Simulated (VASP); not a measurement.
# YPb3 (Pm-3m) in VASP: notebook

The runs below take YPb3 through electric field gradients, with PBEsol.

Program: VASP 6.6.1. These are calculated values, not measurements. Logs are shortened: lines on timing, memory, paths and dates and some standing lists are left out, and cuts for length are marked.

## Step 1: The cell of the first run

It takes space group Pm-3m (No. 221, cubic). The conventional cell has a = 4.823 Å, b = 4.823 Å, c = 4.823 Å, α = 90.00°, β = 90.00°, γ = 90.00°. Y (site symmetry m-3m) has 12 Pb at 3.41 Å within 4.5 Å. Within 4.5 Å of Pb (site symmetry 4/mmm) lie 4 Y at 3.41 Å and 8 Pb at 3.41 Å.

## Step 2: Electric field gradients, PBEsol

File INCAR:

```
SYSTEM = YPb3
ALGO = Normal
EDIFF = 1E-8
ENCUT = 520
GGA = PS
ISIF = 2
ISMEAR = -1
LASPH = .True.
LCHARG = .False.
LEFG = .True.
LREAL = .False.
LWAVE = .False.
NBANDS = 34
NELM = 80
PREC = Accurate
SIGMA = 0.08
```

File KPOINTS:

```
k-points
0
Gamma
  8 8 8
  0 0 0
```

File POSCAR:

```
YPb3
1.0
    4.8230000000      0.0000000000      0.0000000000
    0.0000000000      4.8230000000      0.0000000000
    0.0000000000      0.0000000000      4.8230000000
Y Pb
1 3
Direct
    0.0000000000      0.0000000000      0.0000000000
    0.0000000000      0.5000000000      0.5000000000
    0.5000000000      0.0000000000      0.5000000000
    0.5000000000      0.5000000000      0.0000000000
```

Potentials or basis: VASP PAW PBE potentials, release 64 (Y_sv, Pb_d).

Command:

```console
$ cat potpaw_PBE.64/Y_sv/POTCAR potpaw_PBE.64/Pb_d/POTCAR > POTCAR
$ mpirun -np 1 vasp_std > vasp.out
```

OUTCAR:

```text
SYSTEM = YPb3
   EDIFF = 1E-8
   ENCUT = 520
   GGA = PS
   ISIF = 2
   ISMEAR = -1
   LASPH = .True.
   LREAL = .False.
   NELM = 80
   PREC = Accurate

 ion  position               nearest neighbor table
   1  0.000  0.000  0.000-   2 3.41   3 3.41   4 3.41   2 3.41   3 3.41   2 3.41   4 3.41   2 3.41
                             3 3.41   4 3.41   3 3.41   4 3.41
   2  0.000  0.500  0.500-   1 3.41   3 3.41   4 3.41   1 3.41   4 3.41   1 3.41   3 3.41   1 3.41
                             3 3.41   4 3.41   4 3.41   3 3.41
   3  0.500  0.000  0.500-   1 3.41   2 3.41   4 3.41   1 3.41   4 3.41   2 3.41   4 3.41   4 3.41
                             1 3.41   2 3.41   1 3.41   2 3.41
   4  0.500  0.500  0.000-   1 3.41   2 3.41   3 3.41   2 3.41   3 3.41   1 3.41   3 3.41   3 3.41
                             1 3.41   2 3.41   2 3.41   1 3.41

  LATTYP: Found a simple cubic cell.
 ALAT       =     4.8230000000

  Lattice vectors:

 A1 = (   4.8230000000,   0.0000000000,   0.0000000000)
 A2 = (   0.0000000000,   4.8230000000,   0.0000000000)
 A3 = (   0.0000000000,   0.0000000000,   4.8230000000)

Analysis of symmetry for initial positions (statically):
=====================================================================
 Subroutine PRICEL returns:
 Original cell was already a primitive cell.

 Routine SETGRP: Setting up the symmetry group for a
 simple cubic supercell.

 Subroutine GETGRP returns: Found 48 space group operations
 (whereof 48 operations were pure point group operations)
 out of a pool of 48 trial point group operations.

The static configuration has the point symmetry O_h .

Analysis of symmetry for dynamics (positions and initial velocities):
=====================================================================
 Subroutine PRICEL returns:
 Original cell was already a primitive cell.

 Routine SETGRP: Setting up the symmetry group for a
 simple cubic supercell.

 Subroutine GETGRP returns: Found 48 space group operations
 (whereof 48 operations were pure point group operations)
 out of a pool of 48 trial point group operations.

The dynamic configuration has the point symmetry O_h .

 Subroutine INISYM returns: Found 48 space group operations
 (whereof 48 operations are pure point group operations),
 and found     1 'primitive' translations

----------------------------------------------------------------------------------------

[... 145 lines left out ...]

 val. band max:        7.1332751942   @ k =   0.2500   0.1250   0.0000
 cond. band min:       7.1812416747   @ k =   0.3750   0.0000   0.0000
 fundamental gap:      0.0479664804
 Fermi energy:         7.1484181239

 k-point     1 :       0.0000    0.0000    0.0000
  band No.  band energies     occupation
      1     -36.3099      2.00000
      2     -16.3128      2.00000
      3     -16.3128      2.00000
      4     -16.3128      2.00000
      5      -9.9717      2.00000
      6      -9.9717      2.00000
[... 877 lines left out ...]
     33      10.7324      0.00000
     34      12.0557      0.00000

 [... further k-points ...]

------------------------ aborting loop because EDIFF is reached ----------------------------------------

  FORCE on cell =-STRESS in cart. coord.  units (eV):
  Direction    XX          YY          ZZ          XY          YZ          ZX
  --------------------------------------------------------------------------------------
  -------------------------------------------------------------------------------------
  Total       -0.4151526     -0.4151526     -0.4151526      0.0000000      0.0000000     -0.0000000
  in kB       -5.9287971     -5.9287971     -5.9287971      0.0000000      0.0000000     -0.0000000
  external PRESSURE =      -5.9287971 kB  Pullay stress =       0.0000000 kB

 VOLUME and BASIS-vectors are now :
 -----------------------------------------------------------------------------
  energy-cutoff  :      520.00
  volume of cell :      112.19
      direct lattice vectors                 reciprocal lattice vectors
     4.823000000  0.000000000  0.000000000     0.207339830  0.000000000  0.000000000
     0.000000000  4.823000000  0.000000000     0.000000000  0.207339830  0.000000000
     0.000000000  0.000000000  4.823000000     0.000000000  0.000000000  0.207339830

 POSITION                                       TOTAL-FORCE (eV/Angst)
 -----------------------------------------------------------------------------------
      0.00000      0.00000      0.00000         0.000000      0.000000      0.000000
      0.00000      2.41150      2.41150         0.000000      0.000000      0.000000
      2.41150      0.00000      2.41150         0.000000      0.000000      0.000000
      2.41150      2.41150      0.00000         0.000000      0.000000      0.000000
 -----------------------------------------------------------------------------------
    total drift:                                0.000000      0.000000      0.000000

  FREE ENERGIE OF THE ION-ELECTRON SYSTEM (eV)
  ---------------------------------------------------
  free  energy   TOTEN  =       -20.2054231179 eV

  energy  without entropy=      -20.1608814056  energy(sigma->0) =      -20.18315226

 Electric field gradients (V/A^2)
---------------------------------------------------------------------
 ion       V_xx      V_yy      V_zz      V_xy      V_xz      V_yz
---------------------------------------------------------------------
   1      -0.000     0.000     0.000    -0.000     0.000    -0.000
   2     311.102  -155.551  -155.551    -0.000     0.000    -0.000
   3    -155.551   311.102  -155.551     0.000     0.000     0.000
   4    -155.551  -155.551   311.102     0.000     0.000     0.000
---------------------------------------------------------------------

 Electric field gradients after diagonalization (V/A^2)
 (convention: |V_zz| > |V_xx| > |V_yy|)
----------------------------------------------------------------------
 ion       V_xx      V_yy      V_zz     asymmetry (V_yy - V_xx)/ V_zz
----------------------------------------------------------------------
   1      -0.000     0.000     0.000       0.104
   2    -155.551  -155.551   311.102       0.000
   3    -155.551  -155.551   311.102       0.000
   4    -155.551  -155.551   311.102       0.000
----------------------------------------------------------------------

           NMR quadrupolar parameters

 Cq : quadrupolar parameter    Cq=e*Q*V_zz/h
 eta: asymmetry parameters     (V_yy - V_xx)/ V_zz
 Q  : nuclear electric quadrupole moment in mb (millibarn)
----------------------------------------------------------------------
 ion       Cq(MHz)       eta       Q (mb)
----------------------------------------------------------------------
   1       0.000       0.104       1.000
   2       0.752       0.000       1.000
   3       0.752       0.000       1.000
   4       0.752       0.000       1.000
----------------------------------------------------------------------
```

Wall time 1.8 min (1 thread of Intel Xeon Platinum 8488C (Sapphire Rapids), shared host); peak memory 0.28 GiB.

Results:

- Free energy: -20.2054 eV
- Pressure: -0.6 GPa
- Band gap on the k mesh: zero (an odd number of electrons rules out a gap without spin polarisation)
- Largest electric field gradient by atom: Y -0.0; Pb +311.1 V/Å²

Levels at points of the mesh, in eV from the Fermi level:
| k point | band 22 | band 23 | band 24 | band 25 | band 26 | band 27 | band 28 | band 29 | band 30 | band 31 |
| --- | --- | --- | --- | --- | --- | --- | --- | --- | --- | --- |
| (0.00, 0.00, 0.00) | -6.80 | -2.84 | -2.84 | -2.84 | 1.39 | 1.39 | 1.39 | 1.39 | 1.39 | 1.51 |
| (0.50, 0.00, 0.00) | -6.49 | -2.43 | -2.43 | -1.68 | -0.84 | -0.05 | -0.05 | 0.93 | 1.42 | 1.96 |
| (0.50, 0.50, 0.00) | -8.71 | -4.51 | -1.28 | -1.28 | -1.10 | 0.23 | 0.23 | 0.39 | 1.53 | 1.62 |
| (0.50, 0.50, 0.50) | -8.43 | -4.65 | -3.47 | -3.47 | -3.47 | 0.85 | 2.17 | 2.17 | 2.61 | 2.61 |

Electric field gradients, principal values (V/Å²):
```csv
atom,least,middle,greatest (by size)
1 Y,0.000,0.000,0.000
2 Pb,-155.551,-155.551,311.102
3 Pb,-155.551,-155.551,311.102
4 Pb,-155.551,-155.551,311.102
```

Caveat: without QUAD_EFG the Cq values of the log hold for a quadrupole moment of 1 mb, not for the nuclei; the PAW data sets were made with another functional, which shifts forces and pressure a little; spin-orbit coupling is left out, which moves the levels of the heavy elements.

## Step 3: Electric field gradients, PBEsol (28.33 Å³/atom)

This run uses another cell than the first one, of 28.33 Å³/atom.

File INCAR:

```
SYSTEM = YPb3
ALGO     = Normal         ! electronic algorithm
EDIFF    = 1E-8           ! SCF threshold, eV
ENCUT    = 520            ! plane-wave cutoff, eV
GGA      = PS             ! functional
ISIF     = 2              ! what is computed and relaxed
ISMEAR   = -1             ! smearing method
LASPH    = .True.         ! aspherical terms in the spheres
LCHARG   = .False.        ! write CHGCAR
LEFG     = .True.       
LREAL    = .False.        ! projectors in reciprocal space
LWAVE    = .False.        ! write WAVECAR
NBANDS   = 34             ! bands
NELM     = 60             ! most SCF steps
PREC     = Accurate       ! precision mode
SIGMA    = 0.08           ! smearing width, eV
```

KPOINTS is that of step 2.

File POSCAR:

```
YPb3
1.0
    4.8390233735      0.0000000000      0.0000000000
    0.0000000000      4.8390233735      0.0000000000
    0.0000000000      0.0000000000      4.8390233735
Y Pb
1 3
Direct
    0.0000000000      0.0000000000      0.0000000000
    0.0000000000      0.5000000000      0.5000000000
    0.5000000000      0.0000000000      0.5000000000
    0.5000000000      0.5000000000      0.0000000000
```

Potentials or basis: VASP PAW PBE potentials, release 64 (Y_sv, Pb_d).

Command:

```console
$ cat potpaw_PBE.64/Y_sv/POTCAR potpaw_PBE.64/Pb_d/POTCAR > POTCAR
$ mpirun -np 1 vasp_std > vasp.out
```

OUTCAR:

```text
SYSTEM = YPb3
   EDIFF = 1E-8
   ENCUT = 520
   GGA = PS
   ISIF = 2
   ISMEAR = -1
   LASPH = .True.
   LREAL = .False.
   NELM = 60
   PREC = Accurate

 ion  position               nearest neighbor table
   1  0.000  0.000  0.000-   2 3.42   3 3.42   4 3.42   2 3.42   3 3.42   2 3.42   4 3.42   2 3.42
                             3 3.42   4 3.42   3 3.42   4 3.42
   2  0.000  0.500  0.500-   1 3.42   3 3.42   4 3.42   1 3.42   4 3.42   1 3.42   3 3.42   1 3.42
                             3 3.42   4 3.42   4 3.42   3 3.42
   3  0.500  0.000  0.500-   1 3.42   2 3.42   4 3.42   1 3.42   4 3.42   2 3.42   4 3.42   4 3.42
                             1 3.42   2 3.42   1 3.42   2 3.42
   4  0.500  0.500  0.000-   1 3.42   2 3.42   3 3.42   2 3.42   3 3.42   1 3.42   3 3.42   3 3.42
                             1 3.42   2 3.42   2 3.42   1 3.42

  LATTYP: Found a simple cubic cell.
 ALAT       =     4.8390233735

  Lattice vectors:

 A1 = (   4.8390233735,   0.0000000000,   0.0000000000)
 A2 = (   0.0000000000,   4.8390233735,   0.0000000000)
 A3 = (   0.0000000000,   0.0000000000,   4.8390233735)

Analysis of symmetry for initial positions (statically):
=====================================================================
 Subroutine PRICEL returns:
 Original cell was already a primitive cell.

 Routine SETGRP: Setting up the symmetry group for a
 simple cubic supercell.

 Subroutine GETGRP returns: Found 48 space group operations
 (whereof 48 operations were pure point group operations)
 out of a pool of 48 trial point group operations.

The static configuration has the point symmetry O_h .

Analysis of symmetry for dynamics (positions and initial velocities):
[... 1064 lines left out ...]
  --------------------------------------------------------------------------------------
  -------------------------------------------------------------------------------------
  Total       -0.7918206     -0.7918206     -0.7918206      0.0000000     -0.0000000     -0.0000000
  in kB      -11.1960350    -11.1960350    -11.1960350      0.0000000     -0.0000000     -0.0000000
  external PRESSURE =     -11.1960350 kB  Pullay stress =       0.0000000 kB

 VOLUME and BASIS-vectors are now :
 -----------------------------------------------------------------------------
  energy-cutoff  :      520.00
  volume of cell :      113.31
      direct lattice vectors                 reciprocal lattice vectors
     4.839023373  0.000000000  0.000000000     0.206653269  0.000000000  0.000000000
     0.000000000  4.839023373  0.000000000     0.000000000  0.206653269  0.000000000
     0.000000000  0.000000000  4.839023373     0.000000000  0.000000000  0.206653269

 POSITION                                       TOTAL-FORCE (eV/Angst)
 -----------------------------------------------------------------------------------
      0.00000      0.00000      0.00000         0.000000      0.000000      0.000000
      0.00000      2.41951      2.41951         0.000000      0.000000      0.000000
      2.41951      0.00000      2.41951         0.000000      0.000000      0.000000
      2.41951      2.41951      0.00000         0.000000      0.000000      0.000000
 -----------------------------------------------------------------------------------
    total drift:                                0.000000      0.000000      0.000000

  FREE ENERGIE OF THE ION-ELECTRON SYSTEM (eV)
  ---------------------------------------------------
  free  energy   TOTEN  =       -20.1998960676 eV

  energy  without entropy=      -20.1548239157  energy(sigma->0) =      -20.17735999

 Electric field gradients (V/A^2)
---------------------------------------------------------------------
 ion       V_xx      V_yy      V_zz      V_xy      V_xz      V_yz
---------------------------------------------------------------------
   1      -0.000    -0.000     0.000    -0.000    -0.000    -0.000
   2     309.510  -154.755  -154.755     0.000    -0.000     0.000
   3    -154.755   309.510  -154.755     0.000    -0.000     0.000
   4    -154.755  -154.755   309.510    -0.000    -0.000     0.000
---------------------------------------------------------------------

 Electric field gradients after diagonalization (V/A^2)
 (convention: |V_zz| > |V_xx| > |V_yy|)
----------------------------------------------------------------------
 ion       V_xx      V_yy      V_zz     asymmetry (V_yy - V_xx)/ V_zz
----------------------------------------------------------------------
   1      -0.000    -0.000     0.000       0.186
   2    -154.755  -154.755   309.510       0.000
   3    -154.755  -154.755   309.510       0.000
   4    -154.755  -154.755   309.510       0.000
----------------------------------------------------------------------

           NMR quadrupolar parameters

 Cq : quadrupolar parameter    Cq=e*Q*V_zz/h
 eta: asymmetry parameters     (V_yy - V_xx)/ V_zz
 Q  : nuclear electric quadrupole moment in mb (millibarn)
----------------------------------------------------------------------
 ion       Cq(MHz)       eta       Q (mb)
----------------------------------------------------------------------
   1       0.000       0.186       1.000
   2       0.748       0.000       1.000
   3       0.748       0.000       1.000
   4       0.748       0.000       1.000
----------------------------------------------------------------------
```

Run time: 1.8 min. Hardware: 1 thread of Intel Xeon Platinum 8488C (Sapphire Rapids), shared host; peak memory 0.29 GiB.

Results:

| Quantity | Value |
| --- | --- |
| Free energy | -20.1999 eV |
| Pressure | -1.1 GPa |
| Band gap on the k mesh | zero (an odd number of electrons rules out a gap without spin polarisation) |
| Largest electric field gradient by atom | Y -0.0; Pb +309.5 V/Å² |

Electric field gradients, principal values (V/Å²):
```csv
atom,least,middle,greatest (by size)
1 Y,0.000,0.000,0.000
2 Pb,-154.755,-154.755,309.510
3 Pb,-154.755,-154.755,309.510
4 Pb,-154.755,-154.755,309.510
```

Caveat: without QUAD_EFG the Cq values of the log hold for a quadrupole moment of 1 mb, not for the nuclei; the PAW data sets were made with another functional, which shifts forces and pressure a little; spin-orbit coupling is left out, which moves the levels of the heavy elements.

(Part 1 of 3 ends here.)

The gap in the log of VASP goes by the Fermi energy; the results here count the filled bands.